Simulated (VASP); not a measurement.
# LiTaSe2 (P-3m1) in VASP: notebook

Runs on LiTaSe2. Level: PBEsol+U. Tasks: single point.

Everything below comes from runs of VASP 6.6.1. Logs are shortened: lines on timing, memory, paths and dates and some standing lists are left out, and cuts for length are marked.

### 1 The structure

Symmetry: P-3m1, No. 164, trigonal system. Conventional cell: a = 3.547 Å, b = 3.547 Å, c = 6.837 Å, α = 90.00°, β = 90.00°, γ = 120.00°. Around Li (site symmetry -3m) lie 6 Se at 2.69 Å. Se (site symmetry 3m) has 3 Ta at 2.65 Å and 3 Li at 2.69 Å as nearest neighbours. Ta (site symmetry -3m) has 6 Se at 2.65 Å as nearest neighbours.

The cell comes from a database or a generator and needn't be the stable form of this composition.

### 2 Single point, PBEsol+U, collinear spin, typed start

INCAR

```
SYSTEM = LiTaSe2
PREC     = Accurate       ! precision mode
ENCUT    = 520            ! plane-wave cutoff, eV
EDIFF    = 1E-6           ! SCF threshold, eV
ISMEAR   = 0              ! smearing method
SIGMA    = 0.05           ! smearing width, eV
LREAL    = .FALSE.        ! projectors in reciprocal space
LASPH    = .TRUE.         ! aspherical terms in the spheres
NELM     = 150            ! most SCF steps
ALGO     = Fast           ! electronic algorithm
ISIF     = 2              ! what is computed and relaxed
LWAVE    = .FALSE.        ! write WAVECAR
LCHARG   = .FALSE.        ! write CHGCAR
ISPIN    = 2              ! spin polarisation
MAGMOM   = 0 0 0 0 0 0 2 2 ! initial moments
LORBIT   = 11             ! projections on sites
LMAXMIX  = 4              ! l up to which the mixer works
LDAU     = .TRUE.         ! DFT+U
LDAUTYPE = 2            
LDAUL    = -1 -1 2        ! shell
LDAUU    = 0 0 4          ! U, eV
LDAUJ    = 0 0 0        
LDAUPRINT= 1            
GGA      = PS             ! functional
NBANDS   = 40             ! bands
```

KPOINTS

```
Automatic mesh
0
G
  6 6 2
  0 0 0
```

POSCAR

```
LiTaSe2
1.0
    3.5473358500      0.0000000000      0.0000000000
   -1.7736679300      3.0720829700      0.0000000000
    0.0000000000      0.0000000000     13.6743957400
Li Se Ta
2 4 2
Direct
    0.0000000000      0.0000000000      0.2500000000
    0.0000000000      0.0000000000      0.7500000000
    0.3333333333      0.6666666667      0.1225905000
    0.6666666667      0.3333333333      0.3774095000
    0.3333333333      0.6666666667      0.6225905000
    0.6666666667      0.3333333333      0.8774095000
    0.0000000000      0.0000000000      0.0000000000
    0.0000000000      0.0000000000      0.5000000000
```

Potentials or basis: VASP PAW PBE potentials, release 64 (Li_sv, Se, Ta_pv).

On the command line:

```bash
$ cat potpaw_PBE.64/Li_sv/POTCAR potpaw_PBE.64/Se/POTCAR potpaw_PBE.64/Ta_pv/POTCAR > POTCAR
$ mpirun -np 1 vasp_std > vasp.out
```

OUTCAR:

```text
SYSTEM = LiTaSe2
   PREC = Accurate
   ENCUT = 520
   EDIFF = 1E-6
   ISMEAR = 0
   LREAL = .FALSE.
   LASPH = .TRUE.
   NELM = 150
   ISIF = 2
   ISPIN = 2
   LORBIT = 11
   GGA = PS

 ion  position               nearest neighbor table
   1  0.000  0.000  0.250-   4 2.69   3 2.69   4 2.69   3 2.69   4 2.69   3 2.69
   2  0.000  0.000  0.750-   6 2.69   5 2.69   6 2.69   5 2.69   6 2.69   5 2.69
   3  0.333  0.667  0.123-   7 2.65   7 2.65   7 2.65   1 2.69   1 2.69   1 2.69
   4  0.667  0.333  0.377-   8 2.65   8 2.65   8 2.65   1 2.69   1 2.69   1 2.69
   5  0.333  0.667  0.623-   8 2.65   8 2.65   8 2.65   2 2.69   2 2.69   2 2.69
   6  0.667  0.333  0.877-   7 2.65   7 2.65   7 2.65   2 2.69   2 2.69   2 2.69
   7  0.000  0.000  0.000-   6 2.65   3 2.65   6 2.65   3 2.65   6 2.65   3 2.65
   8  0.000  0.000  0.500-   4 2.65   5 2.65   5 2.65   4 2.65   4 2.65   5 2.65
[... 7 lines left out ...]
 A1 = (   3.5473358500,   0.0000000000,   0.0000000000)
 A2 = (  -1.7736679300,   3.0720829700,   0.0000000000)
 A3 = (   0.0000000000,   0.0000000000,  13.6743957400)

Analysis of symmetry for initial positions (statically):
=====================================================================
 Subroutine PRICEL returns following result:

  LATTYP: Found a hexagonal cell.
 ALAT       =     3.5473358500
 C/A-ratio  =     1.9274176901
[... 12 lines left out ...]
 Subroutine GETGRP returns: Found 12 space group operations
 (whereof 12 operations were pure point group operations)
 out of a pool of 24 trial point group operations.

The static configuration has the point symmetry D_3d.

Analysis of symmetry for dynamics (positions and initial velocities):
=====================================================================
 Subroutine PRICEL returns following result:

  LATTYP: Found a hexagonal cell.
 ALAT       =     3.5473358500
 C/A-ratio  =     1.9274176901
[... 12 lines left out ...]
 Subroutine GETGRP returns: Found 12 space group operations
 (whereof 12 operations were pure point group operations)
 out of a pool of 24 trial point group operations.

The dynamic configuration has the point symmetry D_3d.

Analysis of structural, dynamic, and magnetic symmetry:
=====================================================================
 Subroutine PRICEL returns following result:

  LATTYP: Found a hexagonal cell.
 ALAT       =     3.5473358500
 C/A-ratio  =     1.9274176901
[... 12 lines left out ...]
 Subroutine GETGRP returns: Found 12 space group operations
 (whereof 12 operations were pure point group operations)
 out of a pool of 24 trial point group operations.

The overall configuration has the point symmetry D_3d.

 Subroutine INISYM returns: Found 12 space group operations
 (whereof 12 operations are pure point group operations),
 and found     2 'primitive' translations

----------------------------------------------------------------------------------------

                                     Primitive cell

  volume of cell :      74.5098

  direct lattice vectors                    reciprocal lattice vectors
     3.547335850  0.000000000  0.000000000     0.281901698  0.162756021  0.000000000
    -1.773667930  3.072082970  0.000000000     0.000000000  0.325512042  0.000000000
     0.000000000  0.000000000  6.837197870     0.000000000  0.000000000  0.146258748

  length of vectors
     3.547335850  3.547335860  6.837197870     0.325512043  0.325512042  0.146258748

  position of ions in fractional coordinates (direct lattice)
     0.000000000  0.000000000  0.500000000
     0.333333333  0.666666667  0.245181000
     0.666666667  0.333333333  0.754819000
     0.000000000  0.000000000  0.000000000

  ion indices of the primitive-cell ions
   primitive index   ion index
                 1           1
                 2           3
                 3           4
                 4           7

----------------------------------------------------------------------------------------

 KPOINTS: Automatic mesh

Automatic generation of k-mesh.
 Grid dimensions read from file:
 generate k-points for:    6    6    2

 Generating k-lattice:

  Cartesian coordinates                     Fractional coordinates (reciprocal lattice)
[... 118 lines left out ...]
  o =  0.1994  v =  0.2321  0.5010  0.0000 -0.1415 -0.8216  0.0000  0.0000  0.0000  0.0000  0.0000      0.0000  0.0000  0.0000  0.0000  0.0000  0.0000  0.0000  0.0000  0.0000  0.0000
  o =  0.2108  v =  0.0000  0.0000  0.0000  0.0000  0.0000  0.0754  0.2710 -0.0000  0.9594  0.0213      0.0000  0.0000  0.0000  0.0000  0.0000  0.0000  0.0000  0.0000  0.0000  0.0000
  o =  0.2108  v =  0.0000  0.0000  0.0000  0.0000  0.0000 -0.0213  0.9594 -0.0000 -0.2710  0.0754      0.0000  0.0000  0.0000  0.0000  0.0000  0.0000  0.0000  0.0000  0.0000  0.0000
  o =  0.2470  v =  0.5010  0.2321 -0.0000  0.8216  0.1415  0.0000  0.0000  0.0000  0.0000  0.0000      0.0000  0.0000  0.0000  0.0000  0.0000  0.0000  0.0000  0.0000  0.0000  0.0000
  o =  0.2470  v = -0.1415  0.8216 -0.0000 -0.2321  0.5010  0.0000  0.0000  0.0000  0.0000  0.0000      0.0000  0.0000  0.0000  0.0000  0.0000  0.0000  0.0000  0.0000  0.0000  0.0000
  o =  0.2500  v =  0.0000  0.0000  1.0000  0.0000  0.0000  0.0000  0.0000  0.0000  0.0000  0.0000      0.0000  0.0000  0.0000  0.0000  0.0000  0.0000  0.0000  0.0000  0.0000  0.0000
  o =  0.2501  v =  0.0000  0.0000  0.0000  0.0000  0.0000  0.0000  0.0000  1.0000  0.0000  0.0000      0.0000  0.0000  0.0000  0.0000  0.0000  0.0000  0.0000  0.0000  0.0000  0.0000

atom =   8  type =  3  l = 2

 onsite density matrix

spin component  1

  0.2123  0.0000  0.0000  0.0212  0.0000
  0.0000  0.2341  0.0000 -0.0000  0.0212
  0.0000  0.0000  0.2500  0.0000  0.0000
  0.0212 -0.0000  0.0000  0.2341 -0.0000
  0.0000  0.0212  0.0000 -0.0000  0.2123

spin component  2

  0.1921  0.0000  0.0000  0.0015  0.0000
  0.0000  0.2107  0.0000 -0.0000  0.0015
  0.0000  0.0000  0.2501  0.0000  0.0000
  0.0015 -0.0000  0.0000  0.2107 -0.0000
  0.0000  0.0015  0.0000 -0.0000  0.1921

 occupancies and eigenvectors

  o =  0.1920  v =  0.0000  0.0000  0.0000  0.0000  0.0000  0.9594 -0.0213 -0.0000 -0.0754  0.2710      0.0000  0.0000  0.0000  0.0000  0.0000  0.0000  0.0000  0.0000  0.0000  0.0000
  o =  0.1920  v =  0.0000  0.0000  0.0000  0.0000  0.0000  0.2710  0.0754  0.0000 -0.0213 -0.9594      0.0000  0.0000  0.0000  0.0000  0.0000  0.0000  0.0000  0.0000  0.0000  0.0000
  o =  0.1994  v =  0.8216 -0.1415 -0.0000 -0.5010  0.2321  0.0000  0.0000  0.0000  0.0000  0.0000      0.0000  0.0000  0.0000  0.0000  0.0000  0.0000  0.0000  0.0000  0.0000  0.0000
  o =  0.1994  v =  0.2321  0.5010  0.0000 -0.1415 -0.8216  0.0000  0.0000  0.0000  0.0000  0.0000      0.0000  0.0000  0.0000  0.0000  0.0000  0.0000  0.0000  0.0000  0.0000  0.0000
  o =  0.2108  v =  0.0000  0.0000  0.0000  0.0000  0.0000  0.0754  0.2710 -0.0000  0.9594  0.0213      0.0000  0.0000  0.0000  0.0000  0.0000  0.0000  0.0000  0.0000  0.0000  0.0000
  o =  0.2108  v =  0.0000  0.0000  0.0000  0.0000  0.0000 -0.0213  0.9594 -0.0000 -0.2710  0.0754      0.0000  0.0000  0.0000  0.0000  0.0000  0.0000  0.0000  0.0000  0.0000  0.0000
  o =  0.2470  v =  0.5010  0.2321 -0.0000  0.8216  0.1415  0.0000  0.0000  0.0000  0.0000  0.0000      0.0000  0.0000  0.0000  0.0000  0.0000  0.0000  0.0000  0.0000  0.0000  0.0000
  o =  0.2470  v = -0.1415  0.8216 -0.0000 -0.2321  0.5010  0.0000  0.0000  0.0000  0.0000  0.0000      0.0000  0.0000  0.0000  0.0000  0.0000  0.0000  0.0000  0.0000  0.0000  0.0000
  o =  0.2500  v =  0.0000  0.0000  1.0000  0.0000  0.0000  0.0000  0.0000  0.0000  0.0000  0.0000      0.0000  0.0000  0.0000  0.0000  0.0000  0.0000  0.0000  0.0000  0.0000  0.0000
  o =  0.2501  v =  0.0000  0.0000  0.0000  0.0000  0.0000  0.0000  0.0000  1.0000  0.0000  0.0000      0.0000  0.0000  0.0000  0.0000  0.0000  0.0000  0.0000  0.0000  0.0000  0.0000

 number of electron      52.0000004 magnetization       0.2150813

 Free energy of the ion-electron system (eV)
  ---------------------------------------------------
  ext. energy  EPLUGINS =         0.00000000
  ---------------------------------------------------
  free energy    TOTEN  =       -44.55220999 eV

  energy without entropy =      -44.54933524  energy(sigma->0) =      -44.55077261

 E-fermi :   5.5915     XC(G=0): -10.4137

 val. band max:        5.5510057274   @ k =   0.1667   0.1667   0.0000
 cond. band min:       5.6088463136   @ k =   0.1667   0.0000   0.0000
 fundamental gap:      0.0578405862
 Fermi energy:         5.5914742863

 spin component 1

 k-point     1 :       0.0000    0.0000    0.0000
  band No.  band energies     occupation
      1     -40.9167      1.00000
      2     -40.9167      1.00000
      3     -30.8455      1.00000
      4     -30.8455      1.00000
      5     -30.8455      1.00000
      6     -30.8455      1.00000
[... 563 lines left out ...]
     37      11.4139      0.00000
     38      11.4139      0.00000
 Fermi energy:         5.5914742863

 spin component 2

 k-point     1 :       0.0000    0.0000    0.0000
  band No.  band energies     occupation
      1     -40.9170      1.00000
      2     -40.9170      1.00000
      3     -30.7868      1.00000
      4     -30.7868      1.00000
      5     -30.7868      1.00000
      6     -30.7868      1.00000
[... 563 lines left out ...]
     37      11.4829      0.00000
     38      11.4829      0.00000
 [bands above 38 left out]

------------------------ aborting loop because EDIFF is reached ----------------------------------------

  FORCE on cell =-STRESS in cart. coord.  units (eV):
  Direction    XX          YY          ZZ          XY          YZ          ZX
  --------------------------------------------------------------------------------------
  -------------------------------------------------------------------------------------
  Total       -1.6685463     -1.6685463     -1.0848016      0.0000000      0.0000000     -0.0000000
  in kB      -17.9392978    -17.9392979    -11.6631943      0.0000000      0.0000000     -0.0000000
  external PRESSURE =     -15.8472633 kB  Pullay stress =       0.0000000 kB

 VOLUME and BASIS-vectors are now :
 -----------------------------------------------------------------------------
  energy-cutoff  :      520.00
  volume of cell :      149.02
      direct lattice vectors                 reciprocal lattice vectors
     3.547335850  0.000000000  0.000000000     0.281901698  0.162756021  0.000000000
    -1.773667930  3.072082970  0.000000000     0.000000000  0.325512042  0.000000000
     0.000000000  0.000000000 13.674395740     0.000000000  0.000000000  0.073129374

 POSITION                                       TOTAL-FORCE (eV/Angst)
 -----------------------------------------------------------------------------------
      0.00000      0.00000      3.41860        -0.000000      0.000000      0.000000
      0.00000      0.00000     10.25580        -0.000000      0.000000      0.000000
     -0.00000      2.04806      1.67635         0.000000      0.000000      0.054989
      1.77367      1.02403      5.16085        -0.000000     -0.000000     -0.054989
     -0.00000      2.04806      8.51355         0.000000     -0.000000      0.054989
      1.77367      1.02403     11.99804         0.000000     -0.000000     -0.054989
      0.00000      0.00000      0.00000        -0.000000      0.000000      0.000000
      0.00000      0.00000      6.83720        -0.000000      0.000000      0.000000
 -----------------------------------------------------------------------------------
    total drift:                               -0.000000      0.000000      0.000000

  FREE ENERGIE OF THE ION-ELECTRON SYSTEM (eV)
  ---------------------------------------------------
  free  energy   TOTEN  =       -44.5522099911 eV

  energy  without entropy=      -44.5493352357  energy(sigma->0) =      -44.55077261

 total charge

# of ion       s       p       d       tot
------------------------------------------
    1        2.011   0.050   0.000   2.062
    2        2.011   0.050   0.000   2.062
    3        1.443   2.438   0.055   3.935
    4        1.443   2.438   0.055   3.935
    5        1.443   2.438   0.055   3.935
    6        1.443   2.438   0.055   3.935
    7        0.278   6.149   2.160   8.586
    8        0.278   6.149   2.160   8.586
--------------------------------------------------
tot         10.349  22.149   4.539  37.037

 magnetization (x)

# of ion       s       p       d       tot
------------------------------------------
    1       -0.000  -0.000   0.000  -0.000
    2       -0.000  -0.000   0.000  -0.000
    3       -0.000  -0.004   0.001  -0.003
    4       -0.000  -0.004   0.001  -0.003
    5       -0.000  -0.004   0.001  -0.003
    6       -0.000  -0.004   0.001  -0.003
    7        0.001   0.001   0.086   0.088
    8        0.001   0.001   0.086   0.088
--------------------------------------------------
tot          0.002  -0.016   0.176   0.162
```

It took 4.7 min on 1 thread of Intel Xeon 6975P-C (Granite Rapids), shared host; peak memory 0.4 GiB.

Results:

```yaml
Free_energy: -44.5522 eV
Largest_force: 0.055 eV/Å
Band_gap_on_the_k_mesh: none (metal or under the smearing width)
Net_moment: 0.22 μB per cell
Site_moments: Li -0.00; Se -0.00; Ta +0.09 μB
Valence_electrons_inside_the_program's_atomic_spheres: Li 2.06; Se 3.94; Ta 8.59
```

Forces in eV/Å, atoms in the order of the input:
```
Li   0.000  0.000  0.000
Li   0.000  0.000  0.000
Se   0.000  0.000  0.055
Se   0.000  0.000 -0.055
Se   0.000  0.000  0.055
Se   0.000  0.000 -0.055
Ta   0.000  0.000  0.000
Ta   0.000  0.000  0.000
```

Levels at points of the mesh, in eV from the Fermi level:
Spin up:
| k point | band 23 | band 24 | band 25 | band 26 | band 27 | band 28 | band 29 | band 30 |
| --- | --- | --- | --- | --- | --- | --- | --- | --- |
| (0.00, 0.00, 0.00) | -1.21 | -1.21 | -0.97 | -0.16 | -0.16 | -0.13 | -0.13 | -0.08 |
| (0.50, 0.00, 0.00) | -2.79 | -2.47 | -1.99 | -1.57 | 1.91 | 1.95 | 1.95 | 1.98 |
| (0.00, 0.00, 0.50) | -1.25 | -1.25 | -0.38 | -0.38 | -0.15 | -0.15 | -0.15 | -0.15 |
| (0.50, 0.00, 0.50) | -2.63 | -2.63 | -1.72 | -1.72 | 1.86 | 1.86 | 1.95 | 1.95 |
Spin down:
| k point | band 24 | band 25 | band 26 | band 27 | band 28 | band 29 |
| --- | --- | --- | --- | --- | --- | --- |
| (0.00, 0.00, 0.00) | -1.21 | -0.94 | -0.04 | 0.04 | 0.04 | 0.08 |
| (0.50, 0.00, 0.00) | -2.47 | -1.88 | -1.46 | 1.93 | 2.03 | 2.14 |
| (0.00, 0.00, 0.50) | -1.25 | -0.34 | -0.34 | 0.06 | 0.06 | 0.06 |
| (0.50, 0.00, 0.50) | -2.62 | -1.61 | -1.61 | 1.88 | 1.88 | 2.14 |

Eigenvalues of the final occupation matrices:
```tsv
site	spin	trace	eigenvalues
site 7 d	1	1.14	0.20 0.20 0.25 0.25 0.25
site 7 d	2	1.06	0.19 0.19 0.21 0.21 0.25
site 8 d	1	1.14	0.20 0.20 0.25 0.25 0.25
site 8 d	2	1.06	0.19 0.19 0.21 0.21 0.25
```

Caveat: the cutoff is under 1.25 times the usual one of these potentials, so pressure, stress and relaxed cells hold a basis-set (Pulay) error; the PAW data sets were made with another functional, which shifts forces and pressure a little. The run has no spin-orbit coupling, so splittings on Ta are missing.

(Part 1 of 2 ends here.)
